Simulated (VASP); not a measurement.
# TiHg (P4/mmm) in VASP: further runs

The runs below take TiHg through single point, with r2SCAN.

All numbers are computed with VASP 6.6.1; they aren't measurements. Logs are shortened: lines on timing, memory, paths and dates and some standing lists are left out, and cuts for length are marked.

**1. The cell of the first run**

The structure is tetragonal, space group P4/mmm (No. 123). The conventional cell has a = 2.985 Å, b = 2.985 Å, c = 4.109 Å, α = 90.00°, β = 90.00°, γ = 90.00°. Within 3.9 Å of Ti (site symmetry 4/mmm) lie 8 Hg at 2.95 Å and 4 Ti at 2.98 Å. Hg (site symmetry 4/mmm) has 8 Ti at 2.95 Å and 4 Hg at 2.98 Å within 3.9 Å.

**2. Single point, r2SCAN**

Input file POSCAR:

```
TiHg
1.0
    2.9849053958      0.0000000000      0.0000000000
    0.0000000000      2.9849053958      0.0000000000
    0.0000000000      0.0000000000      4.1086226827
Ti Hg
1 1
Direct
    0.5000000000      0.5000000000      0.5000000000
    0.0000000000      0.0000000000      0.0000000000
```

Input file INCAR.step1:

```
SYSTEM = TiHg
ALGO     = Normal         ! electronic algorithm
EDIFF    = 1E-4           ! SCF threshold, eV
ENCUT    = 520            ! plane-wave cutoff, eV
GGA      = PE             ! functional
ISMEAR   = 0              ! smearing method
LASPH    = .True.         ! aspherical terms in the spheres
LCHARG   = .False.        ! write CHGCAR
LREAL    = .False.        ! projectors in reciprocal space
LWAVE    = .True.         ! write WAVECAR
NBANDS   = 19             ! bands
NELM     = 60             ! most SCF steps
PREC     = Accurate       ! precision mode
SIGMA    = 0.1            ! smearing width, eV
```

Input file INCAR.step2:

```
SYSTEM = TiHg
ALGO     = Normal         ! electronic algorithm
EDIFF    = 1E-6           ! SCF threshold, eV
ENCUT    = 520            ! plane-wave cutoff, eV
ISIF     = 2              ! what is computed and relaxed
ISMEAR   = 0              ! smearing method
ISTART   = 1            
LASPH    = .True.         ! aspherical terms in the spheres
LCHARG   = .True.         ! write CHGCAR
LELF     = .True.         ! ELF
LMIXTAU  = .True.       
LREAL    = .False.        ! projectors in reciprocal space
LVHAR    = .True.       
LWAVE    = .False.        ! write WAVECAR
METAGGA  = R2SCAN         ! meta-GGA
NBANDS   = 19             ! bands
NELM     = 60             ! most SCF steps
PREC     = Accurate       ! precision mode
SIGMA    = 0.1            ! smearing width, eV
```

Input file KPOINTS:

```
k-points
0
Gamma
  14 14 10
  0 0 0
```

Potentials or basis: VASP PAW PBE potentials, release 64 (Ti_sv, Hg).

The run is started by

```sh
> cat potpaw_PBE.64/Ti_sv/POTCAR potpaw_PBE.64/Hg/POTCAR > POTCAR
> cp INCAR.step1 INCAR
> mpirun -np 1 vasp_std > vasp.out
> cp INCAR.step2 INCAR
> mpirun -np 1 vasp_std > vasp.out
```

OUTCAR:

```text
SYSTEM = TiHg
   EDIFF = 1E-6
   ENCUT = 520
   ISIF = 2
   ISMEAR = 0
   ISTART = 1
   LASPH = .True.
   LREAL = .False.
   METAGGA = R2SCAN
   NELM = 60
   PREC = Accurate

 ion  position               nearest neighbor table
   1  0.500  0.500  0.500-   2 2.95   2 2.95   2 2.95   2 2.95   2 2.95   2 2.95   2 2.95   2 2.95

   2  0.000  0.000  0.000-   1 2.95   1 2.95   1 2.95   1 2.95   1 2.95   1 2.95   1 2.95   1 2.95

  LATTYP: Found a simple tetragonal cell.
 ALAT       =     2.9849053958
 C/A-ratio  =     1.3764666339

  Lattice vectors:

 A1 = (   2.9849053958,   0.0000000000,   0.0000000000)
 A2 = (   0.0000000000,   2.9849053958,   0.0000000000)
 A3 = (   0.0000000000,   0.0000000000,   4.1086226827)

Analysis of symmetry for initial positions (statically):
=====================================================================
 Subroutine PRICEL returns:
 Original cell was already a primitive cell.

 Routine SETGRP: Setting up the symmetry group for a
 simple tetragonal supercell.

 Subroutine GETGRP returns: Found 16 space group operations
 (whereof 16 operations were pure point group operations)
 out of a pool of 16 trial point group operations.

The static configuration has the point symmetry D_4h.

Analysis of symmetry for dynamics (positions and initial velocities):
=====================================================================
 Subroutine PRICEL returns:
 Original cell was already a primitive cell.

 Routine SETGRP: Setting up the symmetry group for a
 simple tetragonal supercell.

 Subroutine GETGRP returns: Found 16 space group operations
 (whereof 16 operations were pure point group operations)
 out of a pool of 16 trial point group operations.

The dynamic configuration has the point symmetry D_4h.

 Subroutine INISYM returns: Found 16 space group operations
 (whereof 16 operations are pure point group operations),
 and found     1 'primitive' translations

----------------------------------------------------------------------------------------

                                     Primitive cell

  volume of cell :      36.6064

  direct lattice vectors                    reciprocal lattice vectors
     2.984905396  0.000000000  0.000000000     0.335018993  0.000000000  0.000000000
     0.000000000  2.984905396  0.000000000     0.000000000  0.335018993  0.000000000
     0.000000000  0.000000000  4.108622683     0.000000000  0.000000000  0.243390566
[... 74 lines left out ...]
 SYSTEM =  TiHg
   PREC   = accura    normal or accurate (medium, high low for compatibility)
   ISTART =      1    job   : 0-new  1-cont  2-samecut
   ICHARG =      0    charge: 1-file 2-atom 10-const
   ISPIN  =      1    spin polarized calculation?
   LNONCOLLINEAR =      F non collinear calculations
   LSORBIT =      F    spin-orbit coupling
   LASPH  =      T    aspherical Exc in radial PAW
   ENCUT  =  520.0 eV  38.22 Ry    6.18 a.u.   5.55  5.55  7.64*2*pi/ulx,y,z
   NELM   =     60;   NELMIN=  2; NELMDL=  0     # of ELM steps
   EDIFF  = 0.1E-05   stopping-criterion for ELM
   LREAL  =      F    real-space projection
[... 7 lines left out ...]
   TEBEG  =    0.0;   TEEND  =   0.0 temperature during run
   PSTRESS=    0.0 pullay stress
   NELECT =      24.0000    total number of electrons
   NUPDOWN=      -1.0000    fix difference up-down
   EMIN   =  10.00;   EMAX   =-10.00  energy-range for DOS
   EFERMI =   0.00;   METHOD = LEGACY
   ISMEAR =     0;   SIGMA  =   0.10  broadening in eV -4-tet -1-fermi 0-gaus
   EFERMI_NEDOS =   21; number of points for ismear=-14 and -15
   IALGO  =     38    algorithm
   IMIX   =      4    mixing-type and parameters
     AMIX     =   0.40;   BMIX     =  1.00
     AMIX_MAG =   1.60;   BMIX_MAG =  1.00
  volume/ion in A,a.u.               =      18.30       123.52
  Fermi-wavevector in a.u.,A,eV,Ry     =   1.422196  2.687561 27.519707  2.022641
  Thomas-Fermi vector in A             =   2.542925
   LORBIT       =      0    0 simple, 1 ext, 2 COOP (PROOUT), +10 PAW based schemes
   METAGGA = R2SCAN    functional components
   LHFCALC =     F    Hartree Fock is set to
   AEXX    =    0.0000 exact exchange contribution
   IVDW    =     0    specifies the selected vdW correction
   LEPSILON=     F    determine dielectric tensor
   LRPA    =     F    only Hartree local field effects (RPA)
 non-spin polarized calculation
 Gauss-broadening in eV      SIGMA  =   0.10
  energy-cutoff  :      520.00
  volume of cell :       36.61
 maximum number of plane-waves:      1007
 NGX is ok and might be reduce to    24
   NGX = 11   NGY = 11   NGZ = 15

 number of electron      23.9999997 magnetization

 Free energy of the ion-electron system (eV)
  ---------------------------------------------------
  ext. energy  EPLUGINS =         0.00000000
  ---------------------------------------------------
  free energy    TOTEN  =       -62.41440375 eV

  energy without entropy =      -62.40399503  energy(sigma->0) =      -62.40919939

 E-fermi :   6.4165     XC(G=0): -12.7410

 val. band max:        6.4127463233   @ k =   0.2857   0.0000   0.1000
 cond. band min:       6.4193788079   @ k =   0.1429   0.1429   0.0000
 fundamental gap:      0.0066324846
 Fermi energy:         6.4164589732

 k-point     1 :       0.0000    0.0000    0.0000
  band No.  band energies     occupation
      1     -53.0550      2.00000
      2     -28.4573      2.00000
      3     -28.0212      2.00000
      4     -28.0211      2.00000
      5      -3.4838      2.00000
      6      -2.6659      2.00000
[... 505 lines left out ...]
      6      -1.7885      2.00000
[... 11 lines left out ...]
     18      13.7276      0.00000
     19      15.6904      0.00000

 [... further k-points ...]

------------------------ aborting loop because EDIFF is reached ----------------------------------------

  FORCE on cell =-STRESS in cart. coord.  units (eV):
  Direction    XX          YY          ZZ          XY          YZ          ZX
  --------------------------------------------------------------------------------------
  -------------------------------------------------------------------------------------
  Total        0.1884801      0.1884801      0.1509549      0.0000000     -0.0000000      0.0000000
  in kB        8.2493294      8.2493294      6.6069413      0.0000000     -0.0000000      0.0000000
  external PRESSURE =       7.7018667 kB  Pullay stress =       0.0000000 kB

 VOLUME and BASIS-vectors are now :
 -----------------------------------------------------------------------------
  energy-cutoff  :      520.00
  volume of cell :       36.61
      direct lattice vectors                 reciprocal lattice vectors
     2.984905396  0.000000000  0.000000000     0.335018993  0.000000000  0.000000000
     0.000000000  2.984905396  0.000000000     0.000000000  0.335018993  0.000000000
     0.000000000  0.000000000  4.108622683     0.000000000  0.000000000  0.243390566

 POSITION                                       TOTAL-FORCE (eV/Angst)
 -----------------------------------------------------------------------------------
      1.49245      1.49245      2.05431         0.000000      0.000000      0.000000
      0.00000      0.00000      0.00000         0.000000      0.000000      0.000000
 -----------------------------------------------------------------------------------
    total drift:                                0.000000      0.000000     -0.000000

  FREE ENERGIE OF THE ION-ELECTRON SYSTEM (eV)
  ---------------------------------------------------
  free  energy   TOTEN  =       -62.4144037536 eV

  energy  without entropy=      -62.4039950342  energy(sigma->0) =      -62.40919939
```

OUTCAR.step1:

```text
SYSTEM = TiHg
   EDIFF = 1E-4
   ENCUT = 520
   GGA = PE
   ISMEAR = 0
   LASPH = .True.
   LREAL = .False.
[... 751 lines left out ...]
      1.49245      1.49245      2.05431         0.000000      0.000000      0.000000
      0.00000      0.00000      0.00000         0.000000      0.000000      0.000000
 -----------------------------------------------------------------------------------
    total drift:                                0.000000      0.000000     -0.000000

  FREE ENERGIE OF THE ION-ELECTRON SYSTEM (eV)
  ---------------------------------------------------
  free  energy   TOTEN  =        -8.0237136768 eV

  energy  without entropy=       -8.0106911553  energy(sigma->0) =       -8.01720242
```

OSZICAR.step1:

```text
N       E                     dE             d eps       ncg     rms          rms(c)
DAV:   1     0.239926688443E+03    0.23993E+03   -0.13003E+04  8299   0.146E+03
DAV:   2     0.720120371871E+01   -0.23273E+03   -0.22645E+03  8292   0.402E+02
DAV:   3    -0.869849148940E+01   -0.15900E+02   -0.15702E+02 13530   0.982E+01
DAV:   4    -0.918654597850E+01   -0.48805E+00   -0.48424E+00  9554   0.139E+01
DAV:   5    -0.919708899245E+01   -0.10543E-01   -0.10540E-01  9723   0.191E+00    0.986E+00
DAV:   6    -0.813922900117E+01    0.10579E+01   -0.39321E+00  8793   0.194E+01    0.371E+00
DAV:   7    -0.804808539493E+01    0.91144E-01   -0.60736E-01  9332   0.706E+00    0.366E+00
DAV:   8    -0.802526585907E+01    0.22820E-01   -0.93230E-02  9237   0.278E+00    0.159E+00
DAV:   9    -0.802357235582E+01    0.16935E-02   -0.11630E-02  9467   0.113E+00    0.155E-01
DAV:  10    -0.802372024824E+01   -0.14789E-03   -0.10364E-03 11403   0.274E-01    0.827E-02
DAV:  11    -0.802371367684E+01    0.65714E-05   -0.25507E-04  7416   0.141E-01
   1 F= -.80237137E+01 E0= -.80172024E+01  d E =-.130225E-01
```

Run time: 2.3 min. Hardware: 1 thread of Intel Xeon 6975P-C (Granite Rapids), shared host; peak memory 0.28 GiB.

What came out:

```yaml
Free_energy: -62.4144 eV
Pressure: 0.8 GPa
Band_gap_on_the_k_mesh: zero (bands 12 and 13 overlap by 1.15 eV)
```

Levels at points of the mesh, in eV from the Fermi level:
| k point | band 8 | band 9 | band 10 | band 11 | band 12 | band 13 | band 14 | band 15 | band 16 | band 17 |
| --- | --- | --- | --- | --- | --- | --- | --- | --- | --- | --- |
| (0.00, 0.00, 0.00) | -7.37 | -7.37 | -6.88 | -0.58 | -0.34 | 0.88 | 2.10 | 2.10 | 2.89 | 7.52 |
| (0.50, 0.00, 0.00) | -7.61 | -7.18 | -3.88 | -3.66 | -1.18 | -0.38 | 1.53 | 1.94 | 3.77 | 8.00 |
| (0.50, 0.50, 0.00) | -7.84 | -6.12 | -2.10 | 0.29 | 0.29 | 1.22 | 1.22 | 1.63 | 3.34 | 4.52 |
| (0.00, 0.00, 0.50) | -7.32 | -6.91 | -6.86 | -5.03 | -0.84 | 0.79 | 1.41 | 1.41 | 2.84 | 12.70 |
| (0.50, 0.00, 0.50) | -7.31 | -7.30 | -3.75 | -1.86 | -0.99 | -0.33 | 1.96 | 2.11 | 2.14 | 3.69 |
| (0.50, 0.50, 0.50) | -7.11 | -6.12 | -2.08 | -1.73 | -1.73 | 1.45 | 1.79 | 3.35 | 5.86 | 5.86 |

Caveat: the PAW data sets were made with another functional, which shifts forces and pressure a little; spin-orbit coupling is left out, which moves the levels of the heavy elements.

**3. Single point, r2SCAN**

POSCAR is that of step 2.

Input file INCAR.step1:

```
ALGO = Normal
EDIFF = 1E-4
ENCUT = 520
GGA = PE
ISMEAR = 0
LASPH = T
LCHARG = F
LREAL = F
LWAVE = T
NBANDS = 19
NELM = 100
PREC = Accurate
SIGMA = 0.1
```

Input file INCAR.step2:

```
ALGO = Normal
EDIFF = 1E-7
ENCUT = 520
ISIF = 2
ISMEAR = 0
ISTART = 1
LASPH = T
LCHARG = F
LMIXTAU = T
LREAL = F
LWAVE = F
METAGGA = R2SCAN
NBANDS = 19
NELM = 100
PREC = Accurate
SIGMA = 0.1
```

Input file KPOINTS:

```
k-points
0
Gamma
  14 14 10
```

Potentials or basis: VASP PAW PBE potentials, release 64 (Ti_sv, Hg).

The run is started by

```sh
> cat potpaw_PBE.64/Ti_sv/POTCAR potpaw_PBE.64/Hg/POTCAR > POTCAR
> cp INCAR.step1 INCAR
> mpirun -np 1 vasp_std > vasp.out
> cp INCAR.step2 INCAR
> mpirun -np 1 vasp_std > vasp.out
```

It took 2.5 min on 1 thread of Intel Xeon 6975P-C (Granite Rapids), shared host; peak memory 0.28 GiB.

It converged, with:

```
Free energy            : -62.4144 eV
Pressure               : 0.8 GPa
Band gap on the k mesh : zero (bands 12 and 13 overlap by 1.15 eV)
```

Stress tensor (GPa, compression positive):
```
0.83 0.00 0.00
0.00 0.83 0.00
0.00 0.00 0.67
```

Levels at points of the mesh, in eV from the Fermi level:
```tsv
k point	band 8	band 9	band 10	band 11	band 12	band 13	band 14	band 15	band 16	band 17
(0.00, 0.00, 0.00)	-7.37	-7.37	-6.88	-0.58	-0.34	0.88	2.10	2.10	2.89	7.52
(0.50, 0.00, 0.00)	-7.61	-7.18	-3.88	-3.66	-1.18	-0.38	1.53	1.94	3.77	8.00
(0.50, 0.50, 0.00)	-7.84	-6.12	-2.10	0.29	0.29	1.22	1.22	1.63	3.34	4.52
(0.00, 0.00, 0.50)	-7.32	-6.91	-6.86	-5.03	-0.84	0.79	1.41	1.41	2.84	12.70
(0.50, 0.00, 0.50)	-7.31	-7.30	-3.75	-1.86	-0.99	-0.33	1.96	2.11	2.14	3.69
(0.50, 0.50, 0.50)	-7.11	-6.12	-2.08	-1.73	-1.73	1.45	1.79	3.35	5.86	5.86
```

Caveat: the PAW data sets were made with another functional, which shifts forces and pressure a little; spin-orbit coupling is left out, which moves the levels of the heavy elements.

**4. Single point, r2SCAN (18.85 Å³/atom)**

This run uses another cell than the first one, of 18.85 Å³/atom.

Input file POSCAR:

```
TiHg
1.0
    3.0144608367      0.0000000000      0.0000000000
    0.0000000000      3.0144608367      0.0000000000
    0.0000000000      0.0000000000      4.1493047609
Ti Hg
1 1
Direct
    0.5000000000      0.5000000000      0.5000000000
    0.0000000000      0.0000000000      0.0000000000
```

Input file INCAR.step1:

```
SYSTEM = TiHg
PREC     = Accurate       ! precision mode
ENCUT    = 520            ! plane-wave cutoff, eV
ISMEAR   = 0              ! smearing method
SIGMA    = 0.1            ! smearing width, eV
LREAL    = .FALSE.        ! projectors in reciprocal space
LASPH    = .TRUE.         ! aspherical terms in the spheres
NELM     = 80             ! most SCF steps
NBANDS   = 19             ! bands
GGA      = PE             ! functional
ALGO     = Normal         ! electronic algorithm
EDIFF    = 1E-4           ! SCF threshold, eV
LWAVE    = .TRUE.         ! write WAVECAR
LCHARG   = .FALSE.        ! write CHGCAR
```

Input file INCAR.step2:

```
SYSTEM = TiHg
PREC     = Accurate       ! precision mode
ENCUT    = 520            ! plane-wave cutoff, eV
EDIFF    = 1E-7           ! SCF threshold, eV
ISMEAR   = 0              ! smearing method
SIGMA    = 0.1            ! smearing width, eV
LREAL    = .FALSE.        ! projectors in reciprocal space
LASPH    = .TRUE.         ! aspherical terms in the spheres
NELM     = 80             ! most SCF steps
ALGO     = Normal         ! electronic algorithm
ISIF     = 2              ! what is computed and relaxed
LWAVE    = .FALSE.        ! write WAVECAR
LCHARG   = .FALSE.        ! write CHGCAR
METAGGA  = R2SCAN         ! meta-GGA
LMIXTAU  = .TRUE.       
NBANDS   = 19             ! bands
ISTART   = 1
```

Input file KPOINTS:

```
Automatic mesh
0
G
  14 14 10
  0 0 0
```

The run is started by

```sh
> cat potpaw_PBE.64/Ti_sv/POTCAR potpaw_PBE.64/Hg/POTCAR > POTCAR
> cp INCAR.step1 INCAR
> mpirun -np 1 vasp_std > vasp.out
> cp INCAR.step2 INCAR
> mpirun -np 1 vasp_std > vasp.out
```

It took 2.6 min on 1 thread of Intel Xeon 6975P-C (Granite Rapids), shared host; peak memory 0.28 GiB.

It converged, with:

| Item | Value |
| --- | --- |
| Free energy | -62.4083 eV |
| Pressure | -2.6 GPa |
| Band gap on the k mesh | zero (bands 12 and 13 overlap by 1.08 eV) |

Stress tensor (GPa, compression positive):
```
-2.55  0.00  0.00
 0.00 -2.55  0.00
 0.00  0.00 -2.80
```

Levels at points of the mesh, in eV from the Fermi level:
| k point | band 9 | band 10 | band 11 | band 12 | band 13 | band 14 | band 15 | band 16 |
| --- | --- | --- | --- | --- | --- | --- | --- | --- |
| (0.00, 0.00, 0.00) | -7.29 | -6.83 | -0.55 | -0.35 | 0.86 | 2.02 | 2.02 | 2.80 |
| (0.50, 0.00, 0.00) | -7.11 | -3.77 | -3.69 | -1.12 | -0.35 | 1.50 | 1.87 | 3.63 |
| (0.50, 0.50, 0.00) | -6.12 | -2.10 | 0.30 | 0.30 | 1.16 | 1.16 | 1.55 | 3.21 |
| (0.00, 0.00, 0.50) | -6.83 | -6.82 | -4.93 | -0.80 | 0.77 | 1.36 | 1.36 | 2.75 |
| (0.50, 0.00, 0.50) | -7.22 | -3.75 | -1.78 | -0.97 | -0.33 | 1.90 | 2.02 | 2.05 |
| (0.50, 0.50, 0.50) | -6.12 | -1.98 | -1.64 | -1.64 | 1.29 | 1.73 | 3.22 | 5.71 |

Caveat: the PAW data sets were made with another functional, which shifts forces and pressure a little; spin-orbit coupling is left out, which moves the levels of the heavy elements.
